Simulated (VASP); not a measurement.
# VCr3 (Fm-3m) in VASP: notebook

VCr3 is run at these levels: PBEsol; tasks: single point.

All numbers are computed with VASP 6.6.1; they aren't measurements. Logs are shortened: lines on timing, memory, paths and dates and some standing lists are left out, and cuts for length are marked.

**1. The cell of the first run**

It takes space group Fm-3m (No. 225, cubic). Conventional cell: a = 5.486 Å, b = 5.486 Å, c = 5.486 Å, α = 90.00°, β = 90.00°, γ = 90.00°. V (site symmetry m-3m) has 14 Cr at 2.38 to 2.74 Å within 3.1 Å. Within 3.1 Å of Cr (site symmetry -43m) lie 4 V at 2.38 Å and 10 Cr at 2.38 to 2.74 Å. Within 3.1 Å of Cr (site symmetry m-3m) lie 8 Cr at 2.38 Å and 6 V at 2.74 Å.

**2. Single point, PBEsol, collinear spin, ferrimagnetic start**

INCAR

```
SYSTEM = VCr3
PREC = Accurate
ENCUT = 520
EDIFF = 1E-7
ISMEAR = -1
SIGMA = 0.1
LREAL = .FALSE.
LASPH = .TRUE.
NELM = 150
ALGO = Normal
ISIF = 2
LWAVE = .FALSE.
LCHARG = .FALSE.
ISPIN = 2
MAGMOM = 2 -3.9 3.9 -3.9
LORBIT = 11
LMAXMIX = 4
GGA = PS
NBANDS = 36
```

KPOINTS

```
regular mesh
0
G
  7 7 7
  0 0 0
```

POSCAR

```
VCr3
1.0
    0.0000000000      2.7432220279      2.7432220279
    2.7432220279      0.0000000000      2.7432220279
    2.7432220279      2.7432220279      0.0000000000
V Cr
1 3
Direct
    0.5000000000      0.5000000000      0.5000000000
    0.7500000000      0.7500000000      0.7500000000
    0.2500000000      0.2500000000      0.2500000000
    0.0000000000      0.0000000000      0.0000000000
```

Potentials or basis: VASP PAW PBE potentials, release 64 (V_sv, Cr_pv).

The run is started by

```console
$ cat potpaw_PBE.64/V_sv/POTCAR potpaw_PBE.64/Cr_pv/POTCAR > POTCAR
$ mpirun -np 1 vasp_std > vasp.out
```

OUTCAR:

```text
SYSTEM = VCr3
   PREC = Accurate
   ENCUT = 520
   EDIFF = 1E-7
   ISMEAR = -1
   LREAL = .FALSE.
   LASPH = .TRUE.
   NELM = 150
   ISIF = 2
   ISPIN = 2
   LORBIT = 11
   GGA = PS

 ion  position               nearest neighbor table
   1  0.500  0.500  0.500-   3 2.38   3 2.38   3 2.38   2 2.38   3 2.38   2 2.38   2 2.38   2 2.38
                             4 2.74   4 2.74   4 2.74   4 2.74   4 2.74   4 2.74
   2  0.750  0.750  0.750-   1 2.38   1 2.38   1 2.38   1 2.38   4 2.38   4 2.38   4 2.38   4 2.38
                             3 2.74   3 2.74   3 2.74   3 2.74   3 2.74   3 2.74
   3  0.250  0.250  0.250-   4 2.38   4 2.38   4 2.38   1 2.38   4 2.38   1 2.38   1 2.38   1 2.38
                             2 2.74   2 2.74   2 2.74   2 2.74   2 2.74   2 2.74
   4  0.000  0.000  0.000-   2 2.38   2 2.38   2 2.38   2 2.38   3 2.38   3 2.38   3 2.38   3 2.38
                             1 2.74   1 2.74   1 2.74   1 2.74   1 2.74   1 2.74

  LATTYP: Found a face centered cubic cell.
 ALAT       =     5.4864440558

  Lattice vectors:

 A1 = (   0.0000000000,   2.7432220279,   2.7432220279)
 A2 = (   2.7432220279,   0.0000000000,   2.7432220279)
 A3 = (   2.7432220279,   2.7432220279,   0.0000000000)

Analysis of symmetry for initial positions (statically):
=====================================================================
 Subroutine PRICEL returns:
 Original cell was already a primitive cell.

 Routine SETGRP: Setting up the symmetry group for a
 face centered cubic supercell.

 Subroutine GETGRP returns: Found 48 space group operations
 (whereof 48 operations were pure point group operations)
 out of a pool of 48 trial point group operations.

The static configuration has the point symmetry O_h .

Analysis of symmetry for dynamics (positions and initial velocities):
=====================================================================
 Subroutine PRICEL returns:
 Original cell was already a primitive cell.

 Routine SETGRP: Setting up the symmetry group for a
 face centered cubic supercell.

 Subroutine GETGRP returns: Found 48 space group operations
 (whereof 48 operations were pure point group operations)
 out of a pool of 48 trial point group operations.

The dynamic configuration has the point symmetry O_h .

Analysis of structural, dynamic, and magnetic symmetry:
=====================================================================
 Subroutine PRICEL returns:
 Original cell was already a primitive cell.

 Routine SETGRP: Setting up the symmetry group for a
 face centered cubic supercell.

 Subroutine GETGRP returns: Found 24 space group operations
 (whereof 24 operations were pure point group operations)
 out of a pool of 48 trial point group operations.

The overall configuration has the point symmetry T_d .
[... 129 lines left out ...]
 spin polarized calculation
  energy-cutoff  :      520.00
  volume of cell :       41.29
 maximum number of plane-waves:      1139
 NGX is ok and might be reduce to    30
   NGX = 15   NGY = 15   NGZ = 15

 number of electron      49.0000000 magnetization      -1.9000000

 number of electron      48.9999989 magnetization       0.0000743

 Free energy of the ion-electron system (eV)
  ---------------------------------------------------
  ext. energy  EPLUGINS =         0.00000000
  ---------------------------------------------------
  free energy    TOTEN  =       -40.18071917 eV

  energy without entropy =      -40.09753788  energy(sigma->0) =      -40.13912852

 E-fermi :  12.6491     XC(G=0): -14.5307

 val. band max:       12.6483051012   @ k =  -0.2857   0.1429   0.0000
 cond. band min:      12.6590213165   @ k =   0.2857   0.2857   0.0000
 fundamental gap:      0.0107162153
 Fermi energy:        12.6491219969

 spin component 1

 k-point     1 :       0.0000    0.0000    0.0000
  band No.  band energies     occupation
      1     -50.7823      1.00000
      2     -30.3565      1.00000
      3     -30.3565      1.00000
      4     -30.3565      1.00000
      5     -30.1057      1.00000
      6     -30.1057      1.00000
[... 769 lines left out ...]
     35      16.4956      0.00000
     36      16.8415      0.00000
 Fermi energy:        12.6491219969

 spin component 2

 k-point     1 :       0.0000    0.0000    0.0000
  band No.  band energies     occupation
      1     -50.7825      1.00000
      2     -30.3565      1.00000
      3     -30.3565      1.00000
      4     -30.3565      1.00000
      5     -30.1055      1.00000
      6     -30.1055      1.00000
[... 769 lines left out ...]
     35      16.4956      0.00000
     36      16.8415      0.00000

------------------------ aborting loop because EDIFF is reached ----------------------------------------

  FORCE on cell =-STRESS in cart. coord.  units (eV):
  Direction    XX          YY          ZZ          XY          YZ          ZX
  --------------------------------------------------------------------------------------
  -------------------------------------------------------------------------------------
  Total        9.1728198      9.1728198      9.1728198      0.0000000      0.0000000      0.0000000
  in kB      355.9594854    355.9594854    355.9594854      0.0000000      0.0000000      0.0000000
  external PRESSURE =     355.9594854 kB  Pullay stress =       0.0000000 kB

 VOLUME and BASIS-vectors are now :
 -----------------------------------------------------------------------------
  energy-cutoff  :      520.00
  volume of cell :       41.29
      direct lattice vectors                 reciprocal lattice vectors
     0.000000000  2.743222028  2.743222028    -0.182267419  0.182267419  0.182267419
     2.743222028  0.000000000  2.743222028     0.182267419 -0.182267419  0.182267419
     2.743222028  2.743222028  0.000000000     0.182267419  0.182267419 -0.182267419

 POSITION                                       TOTAL-FORCE (eV/Angst)
 -----------------------------------------------------------------------------------
      2.74322      2.74322      2.74322         0.000000      0.000000      0.000000
      4.11483      4.11483      4.11483         0.000000      0.000000      0.000000
      1.37161      1.37161      1.37161        -0.000000     -0.000000     -0.000000
      0.00000      0.00000      0.00000         0.000000      0.000000      0.000000
 -----------------------------------------------------------------------------------
    total drift:                               -0.000000     -0.000000     -0.000000

  FREE ENERGIE OF THE ION-ELECTRON SYSTEM (eV)
  ---------------------------------------------------
  free  energy   TOTEN  =       -40.1807191690 eV

  energy  without entropy=      -40.0975378763  energy(sigma->0) =      -40.13912852

 total charge

# of ion       s       p       d       tot
------------------------------------------
    1        2.409   6.340   3.340  12.088
    2        0.480   6.472   4.434  11.387
    3        0.480   6.472   4.434  11.387
    4        0.484   6.500   4.375  11.359
--------------------------------------------------
tot          3.854  25.784  16.583  46.222

 magnetization (x)

# of ion       s       p       d       tot
------------------------------------------
    1       -0.000   0.000  -0.000  -0.000
    2       -0.000   0.000   0.000   0.000
    3        0.000   0.000   0.000   0.000
    4       -0.000  -0.000  -0.000  -0.000
--------------------------------------------------
tot         -0.000  -0.000   0.000   0.000
```

OSZICAR:

```text
N       E                     dE             d eps       ncg     rms          rms(c)
DAV:   1     0.650717191157E+03    0.65072E+03   -0.26190E+04  2880   0.170E+03
DAV:   2    -0.698334097686E+01   -0.65770E+03   -0.63280E+03  2892   0.541E+02
[... 11 lines left out ...]
DAV:  14    -0.401806602723E+02   -0.17432E-03   -0.13880E-03  3360   0.371E-01    0.871E-02
DAV:  15    -0.401807141394E+02   -0.53867E-04   -0.14915E-04  3952   0.111E-01    0.487E-02
DAV:  16    -0.401807189086E+02   -0.47692E-05   -0.39450E-05  3752   0.566E-02    0.216E-02
DAV:  17    -0.401807193654E+02   -0.45678E-06   -0.16638E-05  3332   0.417E-02    0.122E-02
DAV:  18    -0.401807193091E+02    0.56233E-07   -0.24067E-06  3560   0.146E-02    0.365E-03
DAV:  19    -0.401807191772E+02    0.13198E-06   -0.50390E-07  3056   0.611E-03    0.136E-03
DAV:  20    -0.401807191690E+02    0.81927E-08   -0.75102E-08  1752   0.212E-03
   1 F= -.40180719E+02 E0= -.40139129E+02  d E =-.831813E-01  mag=     0.0000
```

stdout:

```text
POSCAR found type information on POSCAR V Cr
 POSCAR found :  2 types and       4 ions
 scaLAPACK will be used
 -----------------------------------------------------------------------------
|                                                                             |
|                                                                             |
|     You enforced a specific xc type in the INCAR file but a different       |
|     I HOPE YOU KNOW WHAT YOU ARE DOING!                                     |
|                                                                             |
 -----------------------------------------------------------------------------

 LDA part: xc-table for (Slater+PW92), standard interpolation
 POSCAR, INCAR and KPOINTS ok, starting setup
 FFT: planning ... GRIDC
 FFT: planning ... GRID_SOFT
 FFT: planning ... GRID
 WAVECAR not read
 entering main loop
```

It took 2.9 min on 1 thread of Oxide Virtual Turin-like, shared host; peak memory 0.17 GiB.

Results:

| Quantity | Value |
| --- | --- |
| Free energy | -40.1807 eV |
| Pressure | 35.6 GPa |
| Net moment | 0.00 μB per cell |
| Valence electrons inside the program's atomic spheres | V 12.09; Cr 11.39, 11.36 |

Levels at points of the mesh, in eV from the Fermi level:
Spin up:
```
           k point  band 23  band 24  band 25  band 26  band 27  band 28
(0.00, 0.00, 0.00)    -0.65    -0.65    -0.65     1.60     1.60     2.07
```
Spin down:
| k point | band 23 | band 24 | band 25 | band 26 | band 27 | band 28 |
| --- | --- | --- | --- | --- | --- | --- |
| (0.00, 0.00, 0.00) | -0.65 | -0.65 | -0.65 | 1.60 | 1.60 | 2.07 |

Caveat: the starting moments collapsed, and a magnetic state may lie lower; the PAW data sets were made with another functional, which shifts forces and pressure a little.

**3. Single point, PBEsol, collinear spin, ferrimagnetic start**

This run uses another cell than the first one, of 10.79 Å³/atom, 1.045 times its volume.

INCAR

```
SYSTEM = VCr3
  PREC = Accurate
  ENCUT = 520
  EDIFF = 1E-6
  ISMEAR = -1
  SIGMA = 0.1
  LREAL = .FALSE.
  LASPH = .TRUE.
  NELM = 150
  ALGO = Normal
  ISIF = 2
  LWAVE = .FALSE.
  LCHARG = .FALSE.
  ISPIN = 2
  MAGMOM = 2 -3.9 3.9 -3.9
  LORBIT = 11
  LMAXMIX = 4
  GGA = PS
  NBANDS = 36
```

KPOINTS

```
Automatic mesh
0
G
  7 7 7
  0 0 0
```

POSCAR

```
VCr3
1.0
    0.0000000000      2.7841716775      2.7841716775
    2.7841716775      0.0000000000      2.7841716775
    2.7841716775      2.7841716775      0.0000000000
V Cr
1 3
Direct
    0.5000000000      0.5000000000      0.5000000000
    0.7500000000      0.7500000000      0.7500000000
    0.2500000000      0.2500000000      0.2500000000
    0.0000000000      0.0000000000      0.0000000000
```

Potentials or basis: VASP PAW PBE potentials, release 64 (V_sv, Cr_pv).

The run is started by

```console
$ cat potpaw_PBE.64/V_sv/POTCAR potpaw_PBE.64/Cr_pv/POTCAR > POTCAR
$ mpirun -np 1 vasp_std > vasp.out
```

It took 2.7 min on 1 thread of Oxide Virtual Turin-like, shared host; peak memory 0.18 GiB.

Results (log left out):

* Free energy: -40.4993 eV
* Pressure: 19.2 GPa
* Net moment: 0.00 μB per cell
* Valence electrons inside the program's atomic spheres: V 11.98; Cr 11.27, 11.24

Levels at points of the mesh, in eV from the Fermi level:
Spin up:
| k point | band 21 | band 22 | band 23 | band 24 | band 25 | band 26 | band 27 | band 28 | band 29 | band 30 |
| --- | --- | --- | --- | --- | --- | --- | --- | --- | --- | --- |
| (0.00, 0.00, 0.00) | -2.14 | -2.14 | -0.57 | -0.57 | -0.57 | 1.54 | 1.54 | 1.97 | 1.97 | 2.71 |
Spin down:
```
           k point  band 22  band 23  band 24  band 25  band 26  band 27  band 28  band 29
(0.00, 0.00, 0.00)    -2.14    -0.57    -0.57    -0.57     1.54     1.54     1.97     1.97
```

Caveat: the starting moments collapsed, and a magnetic state may lie lower; the PAW data sets were made with another functional, which shifts forces and pressure a little.
